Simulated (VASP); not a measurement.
# Settings for BaTiO₃: electron localisation function

BaTiO₃, R3m (no. 160), 5 atoms in the cell. PBE, electron localisation function; PAW potentials Ba_sv, Ti_sv, O (PBE set). VASP 6.6.1.

Wanted: ELF midway between neighbours within 0.01; largest ELF farther than 0.7 Å from a nucleus within 0.02.

ELF midway between neighbours: taken midway between the nearest atoms of each pair of elements, bonded or not: Ti-O (1.87 Å), O-O (2.78 Å), Ba-O (2.79 Å). Largest ELF farther than 0.7 Å from a nucleus: the largest value farther than 0.7 Å from every nucleus, which can lie in a semicore shell.

POSCAR:
```
BaTiO3
1.0
    2.8273666084      1.6323808724      2.3183934932
   -2.8273666084      1.6323808724      2.3183934932
    0.0000000000     -3.2647617449      2.3183934932
Ba Ti O
1 1 3
Direct
    0.0000000000      0.0000000000      0.0000000000
    0.4845000000      0.4845000000      0.4845000000
    0.5086000000      0.0175000000      0.5086000000
    0.0175000000      0.5086000000      0.5086000000
    0.5086000000      0.5086000000      0.0175000000
```

The series start from Cutoff ENCUT (eV): 500; k mesh: 5 × 5 × 5; PREC: Accurate; SCF threshold EDIFF (eV): 1e-6; LREAL: no. Each series keeps the choices made before it, and each single choice may use up half of a tolerance.

## Cutoff ENCUT (eV)

| Cutoff ENCUT (eV) | ELF midway between neighbours, largest deviation | Largest ELF farther than 0.7 Å from a nucleus | SCF iterations | Time (s) |
|---|---|---|---|---|
| 250 | 0.029 | 0.886 | 16 | 3.6 |
| 300 | 0.011 | 0.889 | 17 | 4.1 |
| 350 | 0.006 | 0.888 | 16 | 4.0 |
| 400 | 0.002 | 0.887 | 15 | 5.1 |
| 500 | 0.024 | 0.887 | 15 | 6.1 |
| 600 | 0.002 | 0.886 | 15 | 6.1 |
| 750 (reference) | 0.000 | 0.887 | 15 | 7.8 |

Chosen: 600, the loosest value from which every tighter one stays within half of the tolerance.

## k mesh

| k mesh | ELF midway between neighbours, largest deviation | Largest ELF farther than 0.7 Å from a nucleus | SCF iterations | Time (s) |
|---|---|---|---|---|
| 2 × 2 × 2 | 0.005 | 0.887 | 15 | 2.6 |
| 3 × 3 × 3 | 0.001 | 0.886 | 16 | 3.3 |
| 4 × 4 × 4 | 0.000 | 0.886 | 15 | 4.7 |
| 5 × 5 × 5 | 0.000 | 0.886 | 15 | 6.1 |
| 6 × 6 × 6 | 0.000 | 0.886 | 15 | 8.6 |
| 8 × 8 × 8 | 0.000 | 0.886 | 15 | 17 |
| 10 × 10 × 10 (reference) | 0.000 | 0.886 | 15 | 30 |

Chosen: 2 × 2 × 2.

## PREC

| PREC | ELF midway between neighbours, largest deviation | Largest ELF farther than 0.7 Å from a nucleus | SCF iterations | Time (s) |
|---|---|---|---|---|
| Normal | 0.004 | 0.889 | 15 | 2.2 |
| Accurate (reference) | 0.000 | 0.887 | 15 | 2.6 |

Chosen: Normal.

## SCF threshold EDIFF (eV)

| SCF threshold EDIFF (eV) | ELF midway between neighbours, largest deviation | Largest ELF farther than 0.7 Å from a nucleus | SCF iterations | Time (s) |
|---|---|---|---|---|
| 0.001 | 0.000 | 0.889 | 12 | 1.8 |
| 0.0001 | 0.000 | 0.889 | 13 | 2.0 |
| 1e-5 | 0.000 | 0.889 | 14 | 2.0 |
| 1e-6 | 0.000 | 0.889 | 15 | 2.2 |
| 1e-7 (reference) | 0.000 | 0.889 | 16 | 2.2 |

Chosen: 0.001.

## LREAL

| LREAL | ELF midway between neighbours, largest deviation | Largest ELF farther than 0.7 Å from a nucleus | SCF iterations | Time (s) |
|---|---|---|---|---|
| no | 0.000 | 0.889 | 12 | 1.8 |
| Auto | 0.000 | 0.889 | 12 | 1.9 |

Chosen: no; no other choice that stays within half of the tolerance saves 30 % of the time.

## All choices together

| Input | ELF midway between neighbours, largest deviation | Largest ELF farther than 0.7 Å from a nucleus | Time (s) |
|---|---|---|---|
| program defaults, k points 0.5 per Å apart (naive) | 0.005 | 0.887 | 2.5 |
| chosen settings | 0.007 | 0.889 | 1.8 |
| reference settings throughout | 0.000 | 0.887 | 37 |

The tolerance is met.

Values of the reference run: ELF midway between neighbours: 0.2616, 0.0879, 0.1371.

## The input

INCAR:
```
SYSTEM = BaTiO3
PREC = Normal ; ENCUT = 600
EDIFF = 0.001 ; ISMEAR = 0
SIGMA = 0.02 ; LASPH = .True.
LREAL = .False. ; ALGO = Normal
NELM = 120 ; LWAVE = .False.
LCHARG = .False. ; NBANDS = 28
GGA = PE ; LMAXMIX = 4
LELF = .True. ; NPAR = 1
```

KPOINTS:
```
Automatic mesh
0
Gamma
  2 2 2
  0 0 0
```

Commands:
```
cat potpaw_PBE.64/Ba_sv/POTCAR potpaw_PBE.64/Ti_sv/POTCAR potpaw_PBE.64/O/POTCAR > POTCAR
mpirun -np 4 vasp_std > vasp.out
```

The naive input happens to agree within the tolerance here, in 2.5 s.

Limits: part of the scatter with the cutoff comes from the FFT grid, which does or doesn't hold the point half way.

The chosen input took VASP 6.6.1 1.8 s on 4 cores (Intel Xeon 6975P-C (Granite Rapids)), a shared host.

## An input that fails: ELF asked with k-point parallelism

VASP's message: ELF: KPAR>1 not implemented, sorry.

Changes against the starting input:
```
+ KPAR = 2
```
